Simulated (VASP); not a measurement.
# MoAs2 in VASP: work function with PBE

Aim: the work function of MoAs2 with PBE.

Program: VASP 6.6.1. These are calculated values, not measurements. Logs are shortened: lines on timing, memory, paths and dates and some standing lists are left out, and cuts for length are marked.

### Step 1. The cell of the first run

The cell holds a slab with vacuum, 12 atoms: a = 3.325 Å, b = 4.830 Å, c = 28.079 Å, α = 90.00°, β = 90.00°, γ = 110.13°.

### Step 2. Work function, PBE (the (0 0 1) slab of MoAs2, cut from the database cell, not relaxed)

Input file INCAR:

```
SYSTEM = MoAs2
ALGO     = Normal         ! electronic algorithm
DIPOL    = 0.5 0.5 0.500
EDIFF    = 1E-6           ! SCF threshold, eV
ENCUT    = 520            ! plane-wave cutoff, eV
GGA      = PE             ! functional
IDIPOL   = 3            
ISIF     = 2              ! what is computed and relaxed
ISMEAR   = 0              ! smearing method
LASPH    = .True.         ! aspherical terms in the spheres
LCHARG   = .True.         ! write CHGCAR
LDIPOL   = .True.       
LELF     = .True.         ! ELF
LREAL    = .False.        ! projectors in reciprocal space
LVACPOTAV= .True.       
LVHAR    = .True.       
LWAVE    = .False.        ! write WAVECAR
NELM     = 80             ! most SCF steps
PREC     = Accurate       ! precision mode
SIGMA    = 0.05           ! smearing width, eV
```

Input file KPOINTS:

```
k-points
0
Gamma
  9 9 1
  0 0 0
```

Input file POSCAR:

```
MoAs2
1.0
    3.3245927134      0.0000000000      0.0000000000
   -1.6622963567      4.5349751342      0.0000000000
    0.0000000000      0.0000000000     28.0788760494
As Mo
8 4
Direct
    0.7864699636      0.5729399273      0.2671047084
    0.4871724567      0.9743449133      0.3544507824
    0.7694824494      0.5389648988      0.4050360068
    0.4701849424      0.9403698849      0.4923820808
    0.2053549323      0.4107098646      0.5076179192
    0.9060574253      0.8121148507      0.5949639932
    0.1883674181      0.3767348362      0.6455492176
    0.8890699111      0.7781398223      0.7328952916
    0.1976063245      0.3952126490      0.3310811359
    0.0590485816      0.1180971631      0.4284056533
    0.6164912932      0.2329825864      0.5715943467
    0.4779335503      0.9558671005      0.6689188641
```

Potentials or basis: VASP PAW PBE potentials, release 64 (As, Mo_sv).

The run is started by

```bash
$ cat potpaw_PBE.64/As/POTCAR potpaw_PBE.64/Mo_sv/POTCAR > POTCAR
$ mpirun -np 1 vasp_std > vasp.out
```

OUTCAR:

```text
SYSTEM = MoAs2
   EDIFF = 1E-6
   ENCUT = 520
   GGA = PE
   ISIF = 2
   ISMEAR = 0
   LASPH = .True.
   LREAL = .False.
   NELM = 80
   PREC = Accurate

 ion  position               nearest neighbor table
   1  0.786  0.573  0.267-   9 2.58   9 2.58
   2  0.487  0.974  0.354-   9 2.61   9 2.61   9 2.71  10 2.74  10 2.74
   3  0.769  0.539  0.405-  10 2.61  10 2.61  10 2.71   9 2.74   9 2.74
   4  0.470  0.940  0.492-   5 2.44  10 2.58  10 2.58  11 2.59   5 2.74   5 2.74
   5  0.205  0.411  0.508-   4 2.44  11 2.58  11 2.58  10 2.59   4 2.74   4 2.74
   6  0.906  0.812  0.595-  11 2.61  11 2.61  11 2.71  12 2.74  12 2.74
   7  0.188  0.377  0.646-  12 2.61  12 2.61  12 2.71  11 2.74  11 2.74
   8  0.889  0.778  0.733-  12 2.58  12 2.58
   9  0.198  0.395  0.331-   1 2.58   1 2.58   2 2.61   2 2.61   2 2.71   3 2.74   3 2.74  10 3.01

  10  0.059  0.118  0.428-   4 2.58   4 2.58   5 2.59   3 2.61   3 2.61   3 2.71   2 2.74   2 2.74
                             9 3.01
  11  0.616  0.233  0.572-   5 2.58   5 2.58   4 2.59   6 2.61   6 2.61   6 2.71   7 2.74   7 2.74
                            12 3.01
  12  0.478  0.956  0.669-   8 2.58   8 2.58   7 2.61   7 2.61   7 2.71   6 2.74   6 2.74  11 3.01

  LATTYP: Found a base centered orthorhombic cell.
 ALAT       =     3.3245927134
 B/A-ratio  =     2.7281387677
 C/A-ratio  =     8.4458092975

  Lattice vectors:

 A1 = (   1.6622963567,  -4.5349751342,   0.0000000000)
 A2 = (   1.6622963567,   4.5349751342,   0.0000000000)
 A3 = (   0.0000000000,   0.0000000000,  28.0788760494)

Analysis of symmetry for initial positions (statically):
=====================================================================
 Subroutine PRICEL returns:
 Original cell was already a primitive cell.

 Routine SETGRP: Setting up the symmetry group for a
 base centered orthorhombic supercell.

 Subroutine GETGRP returns: Found  4 space group operations
 (whereof  2 operations were pure point group operations)
 out of a pool of  8 trial point group operations.

The static configuration has the point symmetry C_1h.
 The point group associated with its full space group is C_2h.

Analysis of symmetry for dynamics (positions and initial velocities):
=====================================================================
 Subroutine PRICEL returns:
 Original cell was already a primitive cell.

 Routine SETGRP: Setting up the symmetry group for a
 base centered orthorhombic supercell.

 Subroutine GETGRP returns: Found  4 space group operations
 (whereof  2 operations were pure point group operations)
 out of a pool of  8 trial point group operations.

The dynamic configuration has the point symmetry C_1h.
 The point group associated with its full space group is C_2h.

 Subroutine INISYM returns: Found  4 space group operations
 (whereof  2 operations are pure point group operations),
 and found     1 'primitive' translations

----------------------------------------------------------------------------------------

                                     Primitive cell

  volume of cell :     423.3437

  direct lattice vectors                    reciprocal lattice vectors
     3.324592713  0.000000000  0.000000000     0.300788724  0.110254188  0.000000000
    -1.662296357  4.534975134  0.000000000     0.000000000  0.220508376  0.000000000
     0.000000000  0.000000000 28.078876049     0.000000000  0.000000000  0.035613961

  length of vectors
     3.324592713  4.830034021 28.078876049     0.320358927  0.220508376  0.035613961

  position of ions in fractional coordinates (direct lattice)
     0.786469964  0.572939927  0.267104708
     0.487172457  0.974344913  0.354450782
     0.769482449  0.538964899  0.405036007
     0.470184942  0.940369885  0.492382081
     0.205354932  0.410709865  0.507617919
     0.906057425  0.812114851  0.594963993
     0.188367418  0.376734836  0.645549218
     0.889069911  0.778139822  0.732895292
     0.197606325  0.395212649  0.331081136
     0.059048582  0.118097163  0.428405653
     0.616491293  0.232982586  0.571594347
     0.477933550  0.955867101  0.668918864

  ion indices of the primitive-cell ions
   primitive index   ion index
                 1           1
                 2           2
                 3           3
                 4           4
                 5           5
                 6           6
                 7           7
                 8           8
                 9           9
                10          10
                11          11
                12          12

----------------------------------------------------------------------------------------

 KPOINTS: k-points

Automatic generation of k-mesh.
 Grid dimensions read from file:
 generate k-points for:    9    9    1

 Generating k-lattice:

  Cartesian coordinates                     Fractional coordinates (reciprocal lattice)
     0.033420969  0.012250465  0.000000000     0.111111111  0.000000000  0.000000000
     0.000000000  0.024500931  0.000000000     0.000000000  0.111111111  0.000000000
     0.000000000  0.000000000  0.035613961     0.000000000  0.000000000  1.000000000

  Length of vectors
     0.035595436  0.024500931  0.035613961

  Shift w.r.t. Gamma in fractional coordinates (k-lattice)
     0.000000000  0.000000000  0.000000000

 Subroutine IBZKPT returns following result:
 ===========================================

 Found     25 irreducible k-points:

 Following reciprocal coordinates:
            Coordinates               Weight
  0.000000  0.000000  0.000000      1.000000
  0.111111  0.000000  0.000000      4.000000
  0.222222  0.000000  0.000000      4.000000
  0.333333 -0.000000  0.000000      4.000000
  0.444444  0.000000  0.000000      4.000000
  0.000000  0.111111  0.000000      2.000000
[... 16 lines left out ...]
  0.333333  0.333333  0.000000      2.000000
  0.000000  0.444444  0.000000      2.000000
   k-points           NKPTS =     25   k-points in BZ     NKDIM =     25   number of bands    NBANDS=     57
   number of dos      NEDOS =    301   number of ions     NIONS =     12
   total plane-waves  NPLWV = 211680
   dimension x,y,z NGX =    28 NGY =   36 NGZ =  210
   dimension x,y,z NGXF=    56 NGYF=   72 NGZF=  420
   ions per type =               8   4
   NGX,Y,Z   is equivalent  to a cutoff of  14.00, 12.39, 12.43 a.u.
   NGXF,Y,Z  is equivalent  to a cutoff of  28.00, 24.78, 24.87 a.u.
 SYSTEM =  MoAs2
   PREC   = accura    normal or accurate (medium, high low for compatibility)
   ISTART =      0    job   : 0-new  1-cont  2-samecut
   ICHARG =      2    charge: 1-file 2-atom 10-const
   ISPIN  =      1    spin polarized calculation?
   LNONCOLLINEAR =      F non collinear calculations
   LSORBIT =      F    spin-orbit coupling
   LASPH  =      T    aspherical Exc in radial PAW
   ENCUT  =  520.0 eV  38.22 Ry    6.18 a.u.   6.18  8.98 52.21*2*pi/ulx,y,z
   NELM   =     80;   NELMIN=  2; NELMDL= -5     # of ELM steps
   EDIFF  = 0.1E-05   stopping-criterion for ELM
   LREAL  =      F    real-space projection
   EDIFFG = 0.1E-04   stopping-criterion for IOM
   NSW    =      0    number of steps for IOM
   IBRION =     -1    ionic relax: 0-MD 1-quasi-New 2-CG
   NFREE  =      0    steps in history (QN), initial steepest desc. (CG)
   ISIF   =      2    stress and relaxation
   ISYM   =      2    0-nonsym 1-usesym 2-fastsym
   POTIM  = 0.5000    time-step for ionic-motion
   TEBEG  =    0.0;   TEEND  =   0.0 temperature during run
   PSTRESS=    0.0 pullay stress
   NELECT =      96.0000    total number of electrons
   NUPDOWN=      -1.0000    fix difference up-down
   EMIN   =  10.00;   EMAX   =-10.00  energy-range for DOS
   EFERMI =   0.00;   METHOD = LEGACY
   ISMEAR =     0;   SIGMA  =   0.05  broadening in eV -4-tet -1-fermi 0-gaus
   EFERMI_NEDOS =   21; number of points for ismear=-14 and -15
   IALGO  =     38    algorithm
   IMIX   =      4    mixing-type and parameters
     AMIX     =   0.40;   BMIX     =  1.00
     AMIX_MAG =   1.60;   BMIX_MAG =  1.00
  volume/ion in A,a.u.               =      35.28       238.07
  Fermi-wavevector in a.u.,A,eV,Ry     =   0.998315  1.886542 13.560010  0.996633
  Thomas-Fermi vector in A             =   2.130530
   LORBIT       =      0    0 simple, 1 ext, 2 COOP (PROOUT), +10 PAW based schemes
   GGA     = PE    functional components
   LHFCALC =     F    Hartree Fock is set to
   AEXX    =    0.0000 exact exchange contribution
   IVDW    =     0    specifies the selected vdW correction
   LEPSILON=     F    determine dielectric tensor
   LRPA    =     F    only Hartree local field effects (RPA)
 non-spin polarized calculation
 Gauss-broadening in eV      SIGMA  =   0.05
  energy-cutoff  :      520.00
  volume of cell :      423.34
 maximum number of plane-waves:     11446
 NGX is ok and might be reduce to    28
   NGX = 13   NGY = 17   NGZ =105

 number of electron      96.0000006 magnetization

 dipolmoment           0.000000      0.000000      0.000000 electrons x Angstroem

 Free energy of the ion-electron system (eV)
  ---------------------------------------------------
  ext. energy  EPLUGINS =         0.00000000
  ---------------------------------------------------
  free energy    TOTEN  =       -81.70175054 eV

  energy without entropy =      -81.69166741  energy(sigma->0) =      -81.69670898

 E-fermi :   1.4870     XC(G=0):  -6.4153

 val. band max:        1.4764843956   @ k =   0.4444   0.0000   0.0000
 cond. band min:       1.5048198310   @ k =   0.4444   0.1111   0.0000
 fundamental gap:      0.0283354354
 Fermi energy:         1.4869552259

 k-point     1 :       0.0000    0.0000    0.0000
  band No.  band energies     occupation
      1     -59.6454      2.00000
      2     -59.6451      2.00000
      3     -59.4866      2.00000
      4     -59.4866      2.00000
      5     -33.8545      2.00000
      6     -33.8434      2.00000
[... 1429 lines left out ...]
     56       3.3575      0.00000
     57       3.5821      0.00000

 [... further k-points ...]

------------------------ aborting loop because EDIFF is reached ----------------------------------------

  FORCE on cell =-STRESS in cart. coord.  units (eV):
  Direction    XX          YY          ZZ          XY          YZ          ZX
  --------------------------------------------------------------------------------------
  -------------------------------------------------------------------------------------
  Total       -6.9826613      0.0202672     -2.2791253      0.0000000     -2.2452099      0.0000000
  in kB      -26.4264291      0.0767028     -8.6255285      0.0000000     -8.4971727      0.0000000
  external PRESSURE =     -11.6584183 kB  Pullay stress =       0.0000000 kB

 VOLUME and BASIS-vectors are now :
 -----------------------------------------------------------------------------
  energy-cutoff  :      520.00
  volume of cell :      423.34
      direct lattice vectors                 reciprocal lattice vectors
     3.324592713  0.000000000  0.000000000     0.300788724  0.110254188  0.000000000
    -1.662296357  4.534975134  0.000000000     0.000000000  0.220508376  0.000000000
     0.000000000  0.000000000 28.078876049     0.000000000  0.000000000  0.035613961

 POSITION                                       TOTAL-FORCE (eV/Angst)
 -----------------------------------------------------------------------------------
      1.66230      2.59827      7.50000        -0.000000      0.041920      0.548786
      0.00000      4.41863      9.95258        -0.000000     -0.293766     -0.545808
      1.66230      2.44419     11.37296         0.000000      0.145854     -0.339791
     -0.00000      4.26455     13.82554        -0.000000      0.036898     -0.090095
     -0.00000      1.86256     14.25334         0.000000     -0.036898      0.090095
      1.66230      3.68292     16.70592        -0.000000     -0.145854      0.339791
      0.00000      1.70848     18.12630         0.000000      0.293766      0.545808
      1.66230      3.52884     20.57888         0.000000     -0.041920     -0.548786
      0.00000      1.79228      9.29639        -0.000000      0.513248      0.130232
      0.00000      0.53557     12.02915         0.000000     -0.389138      0.037394
      1.66230      1.05657     16.04973        -0.000000      0.389138     -0.037394
      0.00000      4.33483     18.78249         0.000000     -0.513248     -0.130232
 -----------------------------------------------------------------------------------
    total drift:                               -0.000014     -0.000012      0.000037

  FREE ENERGIE OF THE ION-ELECTRON SYSTEM (eV)
  ---------------------------------------------------
  free  energy   TOTEN  =       -81.7017505426 eV

  energy  without entropy=      -81.6916674141  energy(sigma->0) =      -81.69670898

 vacuum level on the upper side and lower side of the slab         6.754         6.754
```

It took 12 min on 1 thread of Intel Xeon 6975P-C (Granite Rapids), shared host; peak memory 0.77 GiB.

Results:

```yaml
Free_energy: -81.7018 eV
Largest_force: 0.620 eV/Å
Band_gap_on_the_k_mesh: none (metal or under the smearing width)
Work_function_of_the_upper_face: 5.27 eV
Work_function_of_the_lower_face: 5.27 eV
```

Forces in eV/Å, atoms in the order of the input:
```
As   0.000  0.042  0.549
As   0.000 -0.294 -0.546
As   0.000  0.146 -0.340
As   0.000  0.037 -0.090
As   0.000 -0.037  0.090
As   0.000 -0.146  0.340
As   0.000  0.294  0.546
As   0.000 -0.042 -0.549
Mo   0.000  0.513  0.130
Mo   0.000 -0.389  0.037
Mo   0.000  0.389 -0.037
Mo   0.000 -0.513 -0.130
```
